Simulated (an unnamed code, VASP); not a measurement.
# SiO2: VASP beside the unnamed code

Aim: how closely do two programs agree when they are given the same cell, functional and k mesh? The cell is taken from a series of runs on this material, whose earlier steps may have relaxed, scaled, displaced or heated it; both programs get it as it stands.

Calculated with the unnamed code; plane waves, with VASP 6.6.1 beside it; LDA.

### 1. The structure

The structure is trigonal, space group R32 (No. 155). Conventional cell: a = 7.951 Å, b = 7.951 Å, c = 7.889 Å, α = 90.00°, β = 90.00°, γ = 120.00°. Nearest to Si lie 4 O at 1.61 to 1.62 Å. Nearest to O lie 2 Si at 1.62 Å. Nearest to O lie 2 Si at 1.61 Å. Farther neighbours and most contacts between anions are not listed.

### 2. VASP: G0W0 gap, LDA

Quasiparticle shifts depend on high empty states and on the cores, so they are the hardest test of two PAW sets.

Lines of VASP's logs that name or quote its potential files are left out.

The run reads the wave functions of an earlier VASP run, which isn't shown here.

Input file INCAR:

```
SYSTEM = SiO2
PREC = Accurate
ENCUT = 440
ISMEAR = 0
SIGMA = 0.01
LREAL = .FALSE.
GGA = CA
NBANDS = 562
ALGO = EVGW0
NELMGW = 1
ENCUTGW = 140
NOMEGA = 64
PRECFOCK = Fast
NBANDSGW = 32
LWAVE = .FALSE.
LCHARG = .FALSE.
```

Input file POSCAR:

```
SiO2
1.0
    3.9755720963      2.2952976200      2.6296252943
   -3.9755720963      2.2952976200      2.6296252943
    0.0000000000     -4.5905952400      2.6296252943
Si O
3 6
Direct
    0.7153651512      0.2846348488      0.5000000000
    0.5000000000      0.7153651512      0.2846348488
    0.2846348488      0.5000000000      0.7153651512
    0.3098462500      0.6901537500      0.5000000000
    0.5000000000      0.3098462500      0.6901537500
    0.6901537500      0.5000000000      0.3098462500
    0.0000000000      0.3356318045      0.6643681955
    0.6643681955      0.0000000000      0.3356318045
    0.3356318045      0.6643681955      0.0000000000
```

Input file KPOINTS:

```
Automatic mesh
0
Gamma
2 2 2
0 0 0
```

The projector-augmented-wave data sets are Si_GW and O_GW (LDA family, release 64).

Run with:

```console
export OMP_NUM_THREADS=3
mpirun -np 1 vasp_std
```

Numbers of over 12 decimals in the logs are rounded to 6 here.

Log:

```text
[banner, memory and clock lines left out]
running    1 mpi-ranks, on    1 nodes
 distrk:  each k-point on    1 cores,    1 groups
 distr:  one band on    1 cores,    1 groups
 Offloading initialized ...    1 GPUs detected
 POSCAR found type information on POSCAR SiO
 POSCAR found :  2 types and       9 ions
|                                                                             |
|           W    W    AA    RRRRR   N    N  II  N    N   GGGG   !!!           |
|           W    W   A  A   R    R  NN   N  II  NN   N  G    G  !!!           |
|           W    W  A    A  R    R  N N  N  II  N N  N  G       !!!           |
|           W WW W  AAAAAA  RRRRR   N  N N  II  N  N N  G  GGG   !            |
|           WW  WW  A    A  R   R   N   NN  II  N   NN  G    G                |
|           W    W  A    A  R    R  N    N  II  N    N   GGGG   !!!           |
|                                                                             |
|     The default for ENCUTGWSOFT is different in this version of VASP.       |
|     please manually set ENCUTGWSOFT =140 in the INCAR file.                 |
|                                                                             |

 LDA part: xc-table for (Slater(with rela. corr.)+CA(PZ))
 , standard interpolation
 found WAVECAR, reading the header
 POSCAR, INCAR and KPOINTS ok, starting setup
 FFT: planning ... GRIDC
 FFT: planning ... GRID_SOFT
 FFT: planning ... GRID
 reading WAVECAR
 the WAVECAR file was read successfully
 initial charge from wavefunction

 The Fermi energy was updated, please check that it is located mid-gap
 values below the HOMO (VB) or above the LUMO (CB) will cause erroneous energies
 E-fermi :   1.5225

 calculate exact exchange contribution
 the WAVEDER file was read successfully
energies w=
    0.000    0.000    0.498    0.000    0.995    0.000    1.490    0.000
    1.982    0.000    2.469    0.000    2.952    0.000    3.429    0.000
    3.900    0.000    4.365    0.000    4.823    0.000    5.275    0.000
    5.721    0.000    6.161    0.000    6.595    0.000    7.024    0.000
    7.449    0.000    7.870    0.000    8.287    0.000    8.703    0.000
    9.117    0.000    9.530    0.000    9.943    0.000   10.357    0.000
   10.774    0.000   11.193    0.000   11.617    0.000   12.047    0.000
   12.484    0.000   12.928    0.000   13.383    0.000   13.849    0.000
   14.329    0.000   14.823    0.000   15.335    0.000   15.868    0.000
   16.423    0.000   17.005    0.000   17.616    0.000   18.261    0.000
   18.944    0.000   19.673    0.000   20.452    0.000   21.290    0.000
   22.195    0.000   23.180    0.000   24.258    0.000   25.443    0.000
   26.758    0.000   28.225    0.000   29.879    0.000   31.757    0.000
   33.913    0.000   36.416    0.000   39.358    0.000   42.871    0.000
   47.137    0.000   52.427    0.000   59.157    0.000   68.001    0.000
   80.125    0.000   97.742    0.000  125.619    0.000  176.272    0.000
 responsefunction array rank=     552
 LDA part: xc-table for (Slater(with rela. corr.)+CA(PZ))
 , standard interpolation

 allocating  64 responsefunctions rank=   552
 shmem allocating  64 responsefunctions rank=   552
 response function shared by NCSHMEM nodes    1
 Doing            64  frequencies on each core in blocks of            64
NQ=   1    0.0000    0.0000    0.0000,
|.........|.........|.........|.........|.........|.........|.........|.........
 performed        350000 updates of chi_q(r,r)
 total number of BLAS operations        814.54 Gflops
NQ=   2    0.5000    0.0000    0.0000,
|.........|.........|.........|.........|.........|.........|.........|.........
 performed        808000 updates of chi_q(r,r)
 total number of BLAS operations       1883.82 Gflops
NQ=   3    0.5000    0.5000    0.0000,
|.........|.........|.........|.........|.........|.........|.........|.........
 performed       1266000 updates of chi_q(r,r)
 total number of BLAS operations       3001.15 Gflops
NQ=   4    0.5000    0.5000    0.5000,
|.........|.........|.........|.........|.........|.........|.........|.........
 performed       1616000 updates of chi_q(r,r)
 total number of BLAS operations       3855.45 Gflops
 resolving degeneracies of screened two electron integrals

 calculate QP shifts <psi_nk| G(iteration)W_0 |psi_nk>: iteration 1
 entering main loop
```

From OUTCAR (step 2):

```text
ion  position               nearest neighbor table
   1  0.715  0.285  0.500-   7 1.61   8 1.61   5 1.62   6 1.62   2 2.97   3 2.97   3 3.09   2 3.09

  LATTYP: Found a trigonal (rhomboedric) cell.
 ALAT       =     5.2904152810
 COS(alpha) =    -0.1294050748

 Subroutine GETGRP returns: Found  6 space group operations
 (whereof  6 operations were pure point group operations)

The static configuration has the point symmetry D_3 .

 Found      4 irreducible k-points:

   k-points           NKPTS =      4   k-points in BZ     NKDIM =      8   number of bands    NBANDS=    562

   dimension x,y,z NGX =    36 NGY =   36 NGZ =   36
   dimension x,y,z NGXF=    72 NGYF=   72 NGZF=   72

   ENCUT  =  440.0 eV  32.34 Ry    5.69 a.u.   9.05  9.05  9.05*2*pi/ulx,y,z

   NELECT =      48.0000    total number of electrons

  energy-cutoff  :      440.00
  volume of cell :      143.97
      direct lattice vectors                 reciprocal lattice vectors
     3.975572096  2.295297620  2.629625294     0.125768063  0.072612225  0.126760772
    -3.975572096  2.295297620  2.629625294    -0.125768063  0.072612225  0.126760772
     0.000000000 -4.590595240  2.629625294     0.000000000 -0.145224450  0.126760772

 k-points in reciprocal lattice and weights: Automatic mesh
   0.00000000  0.00000000  0.00000000       0.125
   0.50000000  0.00000000  0.00000000       0.375
   0.50000000  0.50000000  0.00000000       0.375
   0.50000000  0.50000000  0.50000000       0.125

 E-fermi :   1.5225

 QP shifts <psi_nk| G(iteration)W_0 |psi_nk>: iteration 1
 for sc-GW calculations column KS-energies equals QP-energies in previous step
 and V_xc(KS)=  KS-energies - (<T + V_ion + V_H > + <T+V_H+V_ion>^1  + <V_x>^1)
 k-point   1 :       0.0000    0.0000    0.0000
  band No.  KS-energies  QP-energies   sigma(KS)   V_xc(KS)     V^pw_x(r,r')   Z            occupation Imag(sigma)
    ...
     21      -2.0550      -3.9500     -21.4840     -19.1125     -25.1724       0.7991       2.0000       0.0550
     22      -1.5897      -3.4319     -21.6565     -19.3580     -25.2500       0.8015       2.0000       0.0541
     23      -1.5897      -3.4319     -21.6565     -19.3580     -25.2500       0.8015       2.0000       0.0541
     24      -1.2704      -3.0605     -22.0134     -19.7853     -25.5947       0.8034       2.0000       0.0542
     25       4.3130       5.7432      -7.6121      -9.2588      -4.7801       0.8685       0.0000      -0.0312
     26       7.7930       9.9434      -8.8577     -11.3743      -5.1611       0.8545       0.0000      -0.0419
     27       7.8308       9.4441      -7.3151      -9.1832      -4.4728       0.8636       0.0000      -0.0367
     28       8.0600      10.3053      -9.7509     -12.4055      -6.0046       0.8458       0.0000      -0.0441
    ...

 k-point   2 :       0.5000    0.0000    0.0000
  band No.  KS-energies  QP-energies   sigma(KS)   V_xc(KS)     V^pw_x(r,r')   Z            occupation Imag(sigma)
    ...
     21      -2.0879      -3.9802     -21.4174     -19.0508     -25.0812       0.7996       2.0000       0.0548
     22      -2.0155      -3.9124     -21.4568     -19.0855     -25.1124       0.8000       2.0000       0.0547
     23      -1.5239      -3.3567     -21.8145     -19.5270     -25.4417       0.8012       2.0000       0.0547
     24      -1.2680      -3.0674     -21.9772     -19.7362     -25.5844       0.8030       2.0000       0.0539
     25       5.9285       7.6390      -8.7102     -10.6854      -5.6938       0.8660       0.0000      -0.0336
     26       6.3958       7.8426      -7.5016      -9.1650      -4.9306       0.8697       0.0000      -0.0314
     27       7.4589       9.5099      -8.8716     -11.2744      -5.3759       0.8536       0.0000      -0.0403
     28       8.1995      10.2791      -9.0015     -11.4445      -5.4551       0.8512       0.0000      -0.0424
    ...

 k-point   3 :       0.5000    0.5000    0.0000
  band No.  KS-energies  QP-energies   sigma(KS)   V_xc(KS)     V^pw_x(r,r')   Z            occupation Imag(sigma)
    ...
     21      -2.2076      -4.1037     -21.3476     -18.9808     -24.9563       0.8011       2.0000       0.0547
     22      -2.0483      -3.9159     -21.5420     -19.2105     -25.1520       0.8010       2.0000       0.0545
     23      -1.6658      -3.5087     -21.6513     -19.3517     -25.2563       0.8014       2.0000       0.0543
     24      -1.4076      -3.2244     -21.8766     -19.6136     -25.4774       0.8028       2.0000       0.0541
     25       6.5842       8.2161      -7.9675      -9.8568      -5.0059       0.8638       0.0000      -0.0354
     26       7.1599       9.0144      -8.9251     -11.0892      -5.8483       0.8569       0.0000      -0.0366
     27       7.4467       9.1601      -8.1365     -10.1304      -5.2560       0.8593       0.0000      -0.0354
     28       7.7776       9.7387      -9.5011     -11.8004      -6.2054       0.8529       0.0000      -0.0404
    ...

 k-point   4 :       0.5000    0.5000    0.5000
  band No.  KS-energies  QP-energies   sigma(KS)   V_xc(KS)     V^pw_x(r,r')   Z            occupation Imag(sigma)
    ...
     21      -2.2163      -4.1133     -21.3307     -18.9616     -24.9518       0.8008       2.0000       0.0544
     22      -2.2163      -4.1133     -21.3307     -18.9616     -24.9518       0.8008       2.0000       0.0544
     23      -2.0094      -3.9039     -21.2992     -18.9330     -24.8933       0.8007       2.0000       0.0552
     24      -2.0094      -3.9039     -21.2992     -18.9330     -24.8933       0.8007       2.0000       0.0552
     25       7.3034       8.6320      -6.1998      -7.7186      -3.6391       0.8748       0.0000      -0.0332
     26       7.7291       9.3914      -7.8508      -9.7801      -5.0511       0.8617       0.0000      -0.0352
     27       8.0503      10.2493     -10.2811     -12.8880      -6.6798       0.8436       0.0000      -0.0440
     28       8.0503      10.2493     -10.2811     -12.8880      -6.6798       0.8436       0.0000      -0.0440
    ...
```

(Continued in part 2 of 2.)

[Lines on the potential files, build, host, timing and source positions are cut from VASP's logs without a mark.]

[Logs are printed without paths, hosts, clocks, repeated set-up lines and the standing remarks that a program may print on its own settings, such as how far it seeks lower states.]

[Hosts, paths, dates, database ids (printed as entryN), source tags and the programs' standing remarks are cut or masked in the printed files.]

[VASP runs that did not converge can be left out without a line of their own.]
